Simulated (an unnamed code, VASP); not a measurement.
# Cross-check of AlRu between VASP and the unnamed code

One calculation is typed for both programs; each brings its own data sets. How far apart do they land? The cell is taken from a series of runs on this material, whose earlier steps may have relaxed, scaled, displaced or heated it; both programs get it as it stands.

Method: plane waves, with VASP 6.6.1 beside it; PBEsol, in the unnamed code.

**1. Starting point**

Symmetry: P4/mmm, No. 123, tetragonal system. Conventional cell: a = 3.006 Å, b = 3.006 Å, c = 2.887 Å, α = 90.00°, β = 90.00°, γ = 90.00°. Nearest to Al lie 8 Ru at 2.57 Å. Ru has 8 Al at 2.57 Å nearest. Farther neighbours are not listed.

Structure file:

```xyz
2
Lattice="3.0059 0.0000 0.0000 0.0000 3.0059 0.0000 0.0000 0.0000 2.8867" Properties=species:S:1:pos:R:3 pbc="T T T"
Al    0.0000    0.0000    0.0000
Ru    1.5030    1.5030    1.4434
```

**2. VASP: zone-centre phonons, PBEsol**

Second derivatives magnify differences that forces hide, and they need a tight electronic threshold.

Lines of VASP's logs that name or quote its potential files are left out.

INCAR reads:

```
SYSTEM = AlRu
PREC = Accurate
ENCUT = 500
EDIFF = 1E-08
NELM = 120
ISMEAR = 1
SIGMA = 0.2
LREAL = .FALSE.
ALGO = Normal
GGA = PS
NBANDS = 14
LASPH = .TRUE.
LORBIT = 11
LWAVE = .FALSE.
LCHARG = .FALSE.
ISIF = 2
IBRION = 8
GGA_COMPAT = .FALSE.
KPAR = 2
```

POSCAR reads:

```
AlRu
1.0
    3.0059456428      0.0000000000      0.0000000000
    0.0000000000      3.0059456428      0.0000000000
    0.0000000000      0.0000000000      2.8867262547
Al Ru
1 1
Direct
    0.0000000000      0.0000000000      0.0000000000
    0.5000000000      0.5000000000      0.5000000000
```

KPOINTS reads:

```
Automatic mesh
0
Gamma
16 16 16
0 0 0
```

Potentials, in the order of the species: Al and Ru_pv (PBE family, release 64).

Run with:

```
> mpirun -np 2 vasp_std
```

Numbers of over 12 decimals in the logs are rounded to 6 here.

The log of the run:

```text
[banner, memory and clock lines left out]
running    2 mpi-ranks, on    1 nodes
 distrk:  each k-point on    1 cores,    2 groups
 distr:  one band on    1 cores,    1 groups

 POSCAR found type information on POSCAR AlRu
 POSCAR found :  2 types and       2 ions
|                                                                             |
|               ----> ADVICE to this user running VASP <----                  |
|                                                                             |
|     You enforced a specific xc type in the INCAR file but a different       |
|     [... a line on the potential file left out ...]
|     I HOPE YOU KNOW WHAT YOU ARE DOING!                                     |
|                                                                             |

 LDA part: xc-table for (Slater+PW92), standard interpolation
 POSCAR, INCAR and KPOINTS ok, starting setup
 FFT: planning ... GRIDC
 FFT: planning ... GRID_SOFT
 FFT: planning ... GRID
 WAVECAR not read
 entering main loop
       N       E                     dE             d eps       ncg     rms          rms(c)
DAV:   1     0.110367340521E+03    0.11037E+03   -0.92474E+03 11754   0.110E+03
DAV:   2    -0.144293739050E+02   -0.12480E+03   -0.11918E+03 12774   0.314E+02
DAV:   3    -0.162826302868E+02   -0.18533E+01   -0.18427E+01 13794   0.404E+01
DAV:   4    -0.162977519079E+02   -0.15122E-01   -0.15119E-01 14380   0.370E+00
DAV:   5    -0.162980316208E+02   -0.27971E-03   -0.27970E-03 14502   0.437E-01    0.140E+01
DAV:   6    -0.155953825301E+02    0.70265E+00   -0.30286E+00 11700   0.200E+01    0.246E+00
DAV:   7    -0.155179862775E+02    0.77396E-01   -0.23140E-01 12216   0.572E+00    0.223E+00
DAV:   8    -0.154991450926E+02    0.18841E-01   -0.21483E-02 14568   0.118E+00    0.217E-01
DAV:   9    -0.154989297105E+02    0.21538E-03   -0.70125E-04 13972   0.173E-01    0.144E-01
DAV:  10    -0.154989194159E+02    0.10295E-04   -0.38680E-05 14178   0.703E-02    0.164E-02
DAV:  11    -0.154989173439E+02    0.20720E-05   -0.55787E-06 14418   0.276E-02    0.797E-03
DAV:  12    -0.154989170622E+02    0.28175E-06   -0.14371E-07 14466   0.381E-03    0.148E-03
DAV:  13    -0.154989169581E+02    0.10407E-06   -0.55730E-09 10810   0.733E-04    0.267E-04
DAV:  14    -0.154989169517E+02    0.64595E-08   -0.48183E-10 10080   0.212E-04
   1 F= -.15498917E+02 E0= -.15498509E+02  d E =-.122533E-02
 Linear response reoptimize wavefunctions to high precision
DAV:   1    -0.154989169501E+02    0.16023E-08   -0.11696E-10 10520   0.103E-04
DAV:   2    -0.154989169501E+02    0.13642E-11   -0.24358E-11  9678   0.321E-05
 Linear response DOF=           4
 Linear response progress:
  Degree of freedom:   1/  4
       N       E                     dE             d eps       ncg     rms          rms(c)
RMM:   1    -0.685969646483E-02   -0.68597E-02    0.60373E-03 37778   0.116E+00
RMM:   2    -0.641958208317E-02    0.44011E-03   -0.47304E-04 30980   0.156E-01    0.640E-02
RMM:   3    -0.635701685526E-02    0.62565E-04   -0.19674E-04 30166   0.848E-02    0.300E-02
RMM:   4    -0.643016562276E-02   -0.73149E-04   -0.93629E-05 32187   0.557E-02    0.750E-03
RMM:   5    -0.643566594336E-02   -0.55003E-05   -0.29818E-06 30968   0.159E-02    0.198E-03
RMM:   6    -0.643937262497E-02   -0.37067E-05   -0.31210E-07 35081   0.432E-03    0.874E-04
RMM:   7    -0.643801528551E-02    0.13573E-05   -0.94449E-08 32775   0.121E-03    0.124E-04
RMM:   8    -0.643829348076E-02   -0.27820E-06   -0.71502E-08 34666   0.331E-04    0.852E-05
RMM:   9    -0.643839113115E-02   -0.97650E-07   -0.28047E-08 36974   0.998E-05    0.329E-05
RMM:  10    -0.643839897600E-02   -0.78449E-08   -0.62036E-08 35629   0.333E-05    0.290E-06
 first order change of Fermi-energy   0.14894E-03
 force on displaced ion       1 direction 1 :  -8.634   0.000   0.000
 Linear response progress:
  Degree of freedom:   2/  4
       N       E                     dE             d eps       ncg     rms          rms(c)
RMM:   1    -0.605715425424E-02   -0.60572E-02    0.26869E-03 21078   0.104E+00
RMM:   2    -0.568046271508E-02    0.37669E-03   -0.35502E-04 17027   0.137E-01    0.568E-02
RMM:   3    -0.565029467790E-02    0.30168E-04   -0.12316E-04 16727   0.694E-02    0.281E-02
RMM:   4    -0.571759026671E-02   -0.67296E-04   -0.68093E-05 17872   0.488E-02    0.666E-03
RMM:   5    -0.572377483284E-02   -0.61846E-05   -0.19124E-06 17242   0.131E-02    0.158E-03
RMM:   6    -0.572597546070E-02   -0.22006E-05   -0.12908E-07 19545   0.328E-03    0.690E-04
RMM:   7    -0.572514503631E-02    0.83042E-06   -0.12643E-08 18217   0.949E-04    0.966E-05
RMM:   8    -0.572535369472E-02   -0.20866E-06   -0.20766E-09 19422   0.262E-04    0.565E-05
RMM:   9    -0.572544451206E-02   -0.90817E-07   -0.37134E-10 19745   0.805E-05    0.249E-05
RMM:  10    -0.572545013359E-02   -0.56215E-08   -0.19356E-09 20318   0.294E-05    0.214E-06
 first order change of Fermi-energy  -0.24464E-03
 force on displaced ion       1 direction 3 :   0.000   0.000  -8.145
 Linear response progress:
  Degree of freedom:   3/  4
       N       E                     dE             d eps       ncg     rms          rms(c)
RMM:   1    -0.545001121166E+00   -0.54500E+00    0.37578E+00 21407   0.643E+01
RMM:   2    -0.653396214853E+00   -0.10840E+00   -0.11764E-01 30337   0.304E+00    0.165E-01
RMM:   3    -0.653474233371E+00   -0.78019E-04   -0.20776E-03 35438   0.356E-01    0.933E-02
RMM:   4    -0.652878550701E+00    0.59568E-03   -0.23829E-04 35623   0.147E-01    0.223E-02
RMM:   5    -0.652789435875E+00    0.89115E-04   -0.19892E-05 37903   0.377E-02    0.103E-02
RMM:   6    -0.652720061721E+00    0.69374E-04   -0.21215E-06 38858   0.118E-02    0.115E-03
RMM:   7    -0.652718025747E+00    0.20360E-05   -0.56785E-07 38939   0.282E-03    0.382E-04
RMM:   8    -0.652719439127E+00   -0.14134E-05   -0.23705E-07 39596   0.120E-03    0.126E-04
RMM:   9    -0.652720312179E+00   -0.87305E-06   -0.19070E-07 42613   0.516E-04    0.700E-05
RMM:  10    -0.652721646576E+00   -0.13344E-05   -0.11000E-07 40634   0.309E-04    0.196E-05
RMM:  11    -0.652721545480E+00    0.10110E-06   -0.11152E-07 41816   0.205E-04    0.561E-06
RMM:  12    -0.652721490940E+00    0.54540E-07   -0.83357E-08 42268   0.145E-04    0.133E-06
RMM:  13    -0.652721470220E+00    0.20721E-07   -0.82202E-08 44627   0.113E-04    0.105E-06
RMM:  14    -0.652721491558E+00   -0.21338E-07   -0.69515E-08 41887   0.985E-05    0.219E-07
RMM:  15    -0.652721496283E+00   -0.47248E-08   -0.70783E-08 37980   0.888E-05    0.337E-07
 first order change of Fermi-energy   0.79803E-03
 force on displaced ion       2 direction 1 :  -8.633   0.000   0.000
 Linear response progress:
  Degree of freedom:   4/  4
       N       E                     dE             d eps       ncg     rms          rms(c)
RMM:   1    -0.538408802203E+00   -0.53841E+00    0.36126E+00 11987   0.639E+01
RMM:   2    -0.645003385852E+00   -0.10659E+00   -0.11498E-01 16897   0.299E+00    0.155E-01
RMM:   3    -0.644917278513E+00    0.86107E-04   -0.21324E-03 19620   0.355E-01    0.867E-02
RMM:   4    -0.644178080406E+00    0.73920E-03   -0.22685E-04 19777   0.143E-01    0.226E-02
RMM:   5    -0.644089467570E+00    0.88613E-04   -0.18414E-05 20713   0.360E-02    0.884E-03
RMM:   6    -0.644039297854E+00    0.50170E-04   -0.19985E-06 21592   0.110E-02    0.138E-03
RMM:   7    -0.644038067847E+00    0.12300E-05   -0.37195E-07 21383   0.273E-03    0.391E-04
RMM:   8    -0.644038104878E+00   -0.37031E-07   -0.17626E-07 21683   0.107E-03    0.197E-04
RMM:   9    -0.644038913057E+00   -0.80818E-06   -0.11010E-07 22536   0.544E-04    0.695E-05
RMM:  10    -0.644040168106E+00   -0.12550E-05   -0.51541E-08 22722   0.298E-04    0.144E-05
RMM:  11    -0.644040067891E+00    0.10022E-06   -0.36518E-08 23255   0.182E-04    0.493E-06
RMM:  12    -0.644040051414E+00    0.16477E-07   -0.30322E-08 23249   0.132E-04    0.134E-06
RMM:  13    -0.644040025111E+00    0.26303E-07   -0.19143E-08 24521   0.105E-04    0.847E-07
RMM:  14    -0.644040034828E+00   -0.97173E-08   -0.17580E-08 21994   0.906E-05    0.688E-07
 first order change of Fermi-energy   0.22078E-02
 force on displaced ion       2 direction 3 :   0.000  -0.000  -8.152
 Linear response finished
```

Hardware: 2 MPI ranks of Intel Xeon Platinum 8259CL at 2.50GHz (Skylake/Cascade Lake), shared host.

From OUTCAR (step 2):

```text
ion  position               nearest neighbor table
   1  0.000  0.000  0.000-   2 2.57   2 2.57   2 2.57   2 2.57   2 2.57   2 2.57   2 2.57   2 2.57

  LATTYP: Found a simple tetragonal cell.
 ALAT       =     3.0059456428
 C/A-ratio  =     0.9603388077

 Subroutine GETGRP returns: Found 16 space group operations
 (whereof 16 operations were pure point group operations)

The static configuration has the point symmetry D_4h.

 Found    405 irreducible k-points:

   k-points           NKPTS =    405   k-points in BZ     NKDIM =    405   number of bands    NBANDS=     14

   dimension x,y,z NGX =    24 NGY =   24 NGZ =   24
   dimension x,y,z NGXF=    48 NGYF=   48 NGZF=   48

   ENCUT  =  500.0 eV  36.75 Ry    6.06 a.u.   5.48  5.48  5.26*2*pi/ulx,y,z

   NELECT =      17.0000    total number of electrons

 k-points in reciprocal lattice and weights: Automatic mesh
   0.00000000  0.00000000  0.00000000       0.000
   0.06250000  0.00000000  0.00000000       0.001
   0.12500000  0.00000000  0.00000000       0.001
   0.18750000  0.00000000  0.00000000       0.001
   0.25000000  0.00000000  0.00000000       0.001
   0.31250000  0.00000000  0.00000000       0.001
   0.37500000  0.00000000  0.00000000       0.001
   0.43750000  0.00000000  0.00000000       0.001
   0.50000000  0.00000000  0.00000000       0.000
[...]
0.50000000  0.43750000  0.50000000       0.001
   0.50000000  0.50000000  0.50000000       0.000

 average (electrostatic) potential at core
       1 -67.8670       2 -67.6542

  Total        0.0187169      0.0187169      1.2640700      0.0000000      0.0000000      0.0000000
  in kB        1.1496817      1.1496817     77.6450641      0.0000000      0.0000000      0.0000000
  external PRESSURE =      26.6481425 kB  Pullay stress =       0.0000000 kB

  energy-cutoff  :      500.00
  volume of cell :       26.08
      direct lattice vectors                 reciprocal lattice vectors
     3.005945643  0.000000000  0.000000000     0.332674013  0.000000000  0.000000000
     0.000000000  3.005945643  0.000000000     0.000000000  0.332674013  0.000000000
     0.000000000  0.000000000  2.886726255     0.000000000  0.000000000  0.346413172

 POSITION                                       TOTAL-FORCE (eV/Angst)
 -----------------------------------------------------------------------------------
      0.00000      0.00000      0.00000         0.000000      0.000000      0.000000
      1.50297      1.50297      1.44336         0.000000      0.000000      0.000000
 -----------------------------------------------------------------------------------
    total drift:                                0.000000     -0.000000     -0.000000

 Eigenvectors and eigenvalues of the dynamical matrix
 ----------------------------------------------------

   1 f  =    9.954077 THz    62.543313 2PiTHz  332.032282 cm-1    41.166738 meV
             X         Y         Z           dx          dy          dz
      0.000000  0.000000  0.000000     0.888434   -0.000000   -0.000000
      1.502973  1.502973  1.443363    -0.459005    0.000000    0.000000

   2 f  =    9.954077 THz    62.543313 2PiTHz  332.032282 cm-1    41.166738 meV
             X         Y         Z           dx          dy          dz
      0.000000  0.000000  0.000000     0.000000    0.888434    0.000000
      1.502973  1.502973  1.443363    -0.000000   -0.459005   -0.000000

   3 f  =    9.669278 THz    60.753866 2PiTHz  322.532401 cm-1    39.988903 meV
             X         Y         Z           dx          dy          dz
      0.000000  0.000000  0.000000    -0.000000    0.000000   -0.888349
      1.502973  1.502973  1.443363    -0.000000   -0.000000    0.459169

   4 f/i=    0.000240 THz     0.001509 2PiTHz    0.008013 cm-1     0.000993 meV
             X         Y         Z           dx          dy          dz
      0.000000  0.000000  0.000000    -0.457598    0.035913   -0.000000
      1.502973  1.502973  1.443363    -0.885710    0.069512   -0.000000

   5 f/i=    0.000240 THz     0.001509 2PiTHz    0.008013 cm-1     0.000993 meV
             X         Y         Z           dx          dy          dz
      0.000000  0.000000  0.000000    -0.035913   -0.457598    0.000000
      1.502973  1.502973  1.443363    -0.069512   -0.885710    0.000000

   6 f/i=    0.001549 THz     0.009731 2PiTHz    0.051659 cm-1     0.006405 meV
             X         Y         Z           dx          dy          dz
      0.000000  0.000000  0.000000     0.000000    0.000000    0.459169
      1.502973  1.502973  1.443363     0.000000    0.000000    0.888349

 ELASTIC MODULI CONTR FROM IONIC RELAXATION (kBar)
 Direction    XX          YY          ZZ          XY          YZ          ZX
 --------------------------------------------------------------------------------
 XX           0.0000      0.0000      0.0000      0.0000      0.0000      0.0000
 YY           0.0000      0.0000      0.0000      0.0000      0.0000      0.0000
 ZZ           0.0000      0.0000      0.0000      0.0000      0.0000      0.0000
 XY           0.0000      0.0000      0.0000      0.0000      0.0000      0.0000
 YZ           0.0000      0.0000      0.0000      0.0000      0.0000      0.0000
 ZX           0.0000      0.0000      0.0000      0.0000      0.0000      0.0000
 --------------------------------------------------------------------------------
```

This run has no spin polarisation. Its electron count is odd, so without a moment it is a metal by construction. Energies printed during the response cycles are not total energies of the cell. The PAW data sets were made with PBE, which is usual practice but a small mismatch for other functionals.

[end of part 1 of 2]

[Lines on the potential files, build, host, timing and source positions are cut from VASP's logs without a mark.]

[Logs are printed without paths, hosts, clocks, repeated set-up lines and the standing remarks that a program may print on its own settings, such as how far it seeks lower states.]

[Hosts, paths, dates, database ids (printed as entryN), source tags and the programs' standing remarks are cut or masked in the printed files.]

[VASP runs that did not converge can be left out without a line of their own.]
